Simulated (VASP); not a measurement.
# LaAlGe (I4_1md) in VASP: single point with PBEsol

Aim: the single point of LaAlGe with PBEsol.

Program: VASP 6.6.1. These are calculated values, not measurements. Logs are shortened: lines on timing, memory, paths and dates and some standing lists are left out, and cuts for length are marked.

## 1. The cell of the first run

Symmetry: I4_1md, No. 109, tetragonal system. Conventional cell: a = 4.315 Å, b = 4.315 Å, c = 14.745 Å, α = 90.00°, β = 90.00°, γ = 90.00°. La (site symmetry 2mm) is surrounded by 6 Al at 3.27 to 3.29 Å and 6 Ge at 3.27 to 3.29 Å. Al (site symmetry 2mm) is surrounded by 3 Ge at 2.46 to 2.48 Å. Ge (site symmetry 2mm) is surrounded by 3 Al at 2.46 to 2.48 Å.

## 2. Single point, PBEsol (cell and atoms relaxed tightly for response)

INCAR reads:

```
PREC = Accurate ; ENCUT = 520
EDIFF = 1E-6 ; ISMEAR = -1
SIGMA = 0.15 ; LREAL = False
LASPH = True ; NELM = 100
ALGO = Normal ; ISIF = 2
LWAVE = False ; LCHARG = False
GGA = PS ; NBANDS = 37
```

KPOINTS reads:

```
regular mesh
0
Gamma
  12 12 12
```

POSCAR reads:

```
LaAlGe
1.0
   -2.1575310720      2.1575310720      7.3726595702
    2.1575310720     -2.1575310720      7.3726595702
    2.1575310720      2.1575310720     -7.3726595702
La Al Ge
2 2 2
Direct
   -0.0006410284     -0.0006410284      0.0000000000
    0.7493589716      0.2493589716      0.5000000000
    0.5828284594      0.5828284594      0.0000000000
    0.3328284594      0.8328284594      0.5000000000
    0.4161125690      0.4161125690      0.0000000000
    0.1661125690      0.6661125690      0.5000000000
```

Potentials or basis: VASP PAW PBE potentials, release 64 (La, Al, Ge_d).

The run is started by

```
$ cat potpaw_PBE.64/La/POTCAR potpaw_PBE.64/Al/POTCAR potpaw_PBE.64/Ge_d/POTCAR > POTCAR
$ mpirun -np 1 vasp_std > vasp.out
```

OUTCAR:

```text
PREC = Accurate
   ENCUT = 520
   EDIFF = 1E-6
   ISMEAR = -1
   LREAL = False
   LASPH = True
   NELM = 100
   ISIF = 2
   GGA = PS

 ion  position               nearest neighbor table
   1  0.999  0.999  0.000-   4 3.27   4 3.27   6 3.27   6 3.27   5 3.29   5 3.29   5 3.29   5 3.29
                             3 3.29   3 3.29   3 3.29   3 3.29
   2  0.749  0.249  0.500-   3 3.27   3 3.27   5 3.27   5 3.27   6 3.29   6 3.29   6 3.29   6 3.29
                             4 3.29   4 3.29   4 3.29   4 3.29
   3  0.583  0.583  0.000-   5 2.46   6 2.48   6 2.48   2 3.27   2 3.27   1 3.29   1 3.29   1 3.29
                             1 3.29
   4  0.333  0.833  0.500-   6 2.46   5 2.48   5 2.48   1 3.27   1 3.27   2 3.29   2 3.29   2 3.29
                             2 3.29
   5  0.416  0.416  0.000-   3 2.46   4 2.48   4 2.48   2 3.27   2 3.27   1 3.29   1 3.29   1 3.29
                             1 3.29
   6  0.166  0.666  0.500-   4 2.46   3 2.48   3 2.48   1 3.27   1 3.27   2 3.29   2 3.29   2 3.29
                             2 3.29

  LATTYP: Found a body centered tetragonal cell.
 ALAT       =     4.3150621440
 C/A-ratio  =     3.4171742256

  Lattice vectors:

 A1 = (  -2.1575310720,   2.1575310720,   7.3726595702)
 A2 = (   2.1575310720,  -2.1575310720,   7.3726595702)
 A3 = (   2.1575310720,   2.1575310720,  -7.3726595702)

Analysis of symmetry for initial positions (statically):
=====================================================================
 Subroutine PRICEL returns:
 Original cell was already a primitive cell.

 Routine SETGRP: Setting up the symmetry group for a
 body centered tetragonal supercell.

 Subroutine GETGRP returns: Found  8 space group operations
 (whereof  4 operations were pure point group operations)
 out of a pool of 16 trial point group operations.

The static configuration has the point symmetry C_2v.
 The point group associated with its full space group is C_4v.

Analysis of symmetry for dynamics (positions and initial velocities):
=====================================================================
 Subroutine PRICEL returns:
 Original cell was already a primitive cell.

 Routine SETGRP: Setting up the symmetry group for a
 body centered tetragonal supercell.

 Subroutine GETGRP returns: Found  8 space group operations
 (whereof  4 operations were pure point group operations)
 out of a pool of 16 trial point group operations.

The dynamic configuration has the point symmetry C_2v.
 The point group associated with its full space group is C_4v.

 Subroutine INISYM returns: Found  8 space group operations
 (whereof  4 operations are pure point group operations),
 and found     1 'primitive' translations

[... 109 lines left out ...]
   ISYM   =      2    0-nonsym 1-usesym 2-fastsym
   POTIM  = 0.5000    time-step for ionic-motion
   TEBEG  =    0.0;   TEEND  =   0.0 temperature during run
   PSTRESS=    0.0 pullay stress
   NELECT =      56.0000    total number of electrons
   NUPDOWN=      -1.0000    fix difference up-down
   EMIN   =  10.00;   EMAX   =-10.00  energy-range for DOS
   EFERMI =   0.00;   METHOD = LEGACY
   ISMEAR =    -1;   SIGMA  =   0.15  broadening in eV -4-tet -1-fermi 0-gaus
   EFERMI_NEDOS =   21; number of points for ismear=-14 and -15
   IALGO  =     38    algorithm
   IMIX   =      4    mixing-type and parameters
     AMIX     =   0.40;   BMIX     =  1.00
     AMIX_MAG =   1.60;   BMIX_MAG =  1.00
  volume/ion in A,a.u.               =      22.88       154.40
  Fermi-wavevector in a.u.,A,eV,Ry     =   1.214147  2.294406 20.057081  1.474154
  Thomas-Fermi vector in A             =   2.349577
   LORBIT       =      0    0 simple, 1 ext, 2 COOP (PROOUT), +10 PAW based schemes
   GGA     = PS    functional components
   LHFCALC =     F    Hartree Fock is set to
   AEXX    =    0.0000 exact exchange contribution
   IVDW    =     0    specifies the selected vdW correction
   LEPSILON=     F    determine dielectric tensor
   LRPA    =     F    only Hartree local field effects (RPA)
 non-spin polarized calculation
  energy-cutoff  :      520.00
  volume of cell :      137.28
 maximum number of plane-waves:      3744
   NGX = 29   NGY = 29   NGZ = 29

 number of electron      56.0000005 magnetization

 Free energy of the ion-electron system (eV)
  ---------------------------------------------------
  ext. energy  EPLUGINS =         0.00000000
  ---------------------------------------------------
  free energy    TOTEN  =       -33.24109485 eV

  energy without entropy =      -33.10554507  energy(sigma->0) =      -33.17331996

 E-fermi :   7.8475     XC(G=0): -10.4642

 val. band max:        7.8432745802   @ k =  -0.1667   0.3333   0.1667
 cond. band min:       7.8491869063   @ k =  -0.1667   0.5000   0.1667
 fundamental gap:      0.0059123261
 Fermi energy:         7.8474683687

 k-point     1 :       0.0000    0.0000    0.0000
  band No.  band energies     occupation
      1     -24.6736      2.00000
      2     -24.6428      2.00000
      3     -16.4506      2.00000
      4     -16.4490      2.00000
      5     -16.4446      2.00000
      6     -16.4446      2.00000
[... 949 lines left out ...]
     36      10.0664      0.00000
     37      10.1148      0.00000

 [... further k-points ...]

------------------------ aborting loop because EDIFF is reached ----------------------------------------

  FORCE on cell =-STRESS in cart. coord.  units (eV):
  Direction    XX          YY          ZZ          XY          YZ          ZX
  --------------------------------------------------------------------------------------
  -------------------------------------------------------------------------------------
  Total       -0.0458610     -0.0458610     -0.0459655      0.0000000      0.0000000      0.0000000
  in kB       -0.5352484     -0.5352484     -0.5364684      0.0000000      0.0000000      0.0000000
  external PRESSURE =      -0.5356550 kB  Pullay stress =       0.0000000 kB

 VOLUME and BASIS-vectors are now :
 -----------------------------------------------------------------------------
  energy-cutoff  :      520.00
  volume of cell :      137.28
      direct lattice vectors                 reciprocal lattice vectors
    -2.157531072  2.157531072  7.372659570     0.000000000  0.231746373  0.067818132
     2.157531072 -2.157531072  7.372659570     0.231746373  0.000000000  0.067818132
     2.157531072  2.157531072 -7.372659570     0.231746373  0.231746373  0.000000000

 POSITION                                       TOTAL-FORCE (eV/Angst)
 -----------------------------------------------------------------------------------
      0.00000      0.00000     14.73587        -0.000000      0.000000     -0.001085
      0.00000      2.15753      3.67688         0.000000     -0.000000     -0.001085
      0.00000      0.00000      8.59399        -0.000000     -0.000000      0.000169
      2.15753     -0.00000      4.90766         0.000000      0.000000      0.000169
      0.00000      0.00000      6.13571         0.000000      0.000000      0.000916
      2.15753      0.00000      2.44938         0.000000      0.000000      0.000916
 -----------------------------------------------------------------------------------
    total drift:                               -0.000005     -0.000005      0.000243

  FREE ENERGIE OF THE ION-ELECTRON SYSTEM (eV)
  ---------------------------------------------------
  free  energy   TOTEN  =       -33.2410948537 eV

  energy  without entropy=      -33.1055450699  energy(sigma->0) =      -33.17331996
```

stdout:

```text
POSCAR found type information on POSCAR LaAlGe
 POSCAR found :  3 types and       6 ions
 scaLAPACK will be used
 -----------------------------------------------------------------------------
|                                                                             |
|                                                                             |
|     You enforced a specific xc type in the INCAR file but a different       |
|     I HOPE YOU KNOW WHAT YOU ARE DOING!                                     |
|                                                                             |
 -----------------------------------------------------------------------------

 LDA part: xc-table for (Slater+PW92), standard interpolation
 POSCAR, INCAR and KPOINTS ok, starting setup
 FFT: planning ... GRIDC
 FFT: planning ... GRID_SOFT
 FFT: planning ... GRID
 WAVECAR not read
 entering main loop
```

It took 16 min on 1 thread of Intel Xeon 6975P-C (Granite Rapids), shared host; peak memory 1.1 GiB.

What came out:

| Property | Result |
| --- | --- |
| Free energy | -33.2411 eV |
| Pressure | -0.1 GPa |
| Band gap on the k mesh | none (metal or under the smearing width) |

Levels at points of the mesh, in eV from the Fermi level:
| k point | band 25 | band 26 | band 27 | band 28 | band 29 | band 30 | band 31 | band 32 |
| --- | --- | --- | --- | --- | --- | --- | --- | --- |
| (0.00, 0.00, 0.00) | -1.67 | -1.38 | -1.38 | -0.53 | 0.28 | 0.43 | 1.18 | 1.62 |
| (0.50, 0.00, 0.00) | -2.52 | -1.40 | -0.93 | -0.38 | 0.22 | 0.47 | 1.18 | 1.50 |
| (0.50, 0.50, 0.00) | -2.25 | -2.25 | -1.11 | -1.11 | 1.14 | 1.14 | 1.92 | 1.92 |
| (0.50, 0.50, 0.50) | -1.44 | -1.44 | -1.43 | -1.43 | 1.18 | 1.18 | 1.40 | 1.40 |

Caveat: the PAW data sets were made with another functional, which shifts forces and pressure a little. The run has no spin-orbit coupling, so splittings on La are missing.
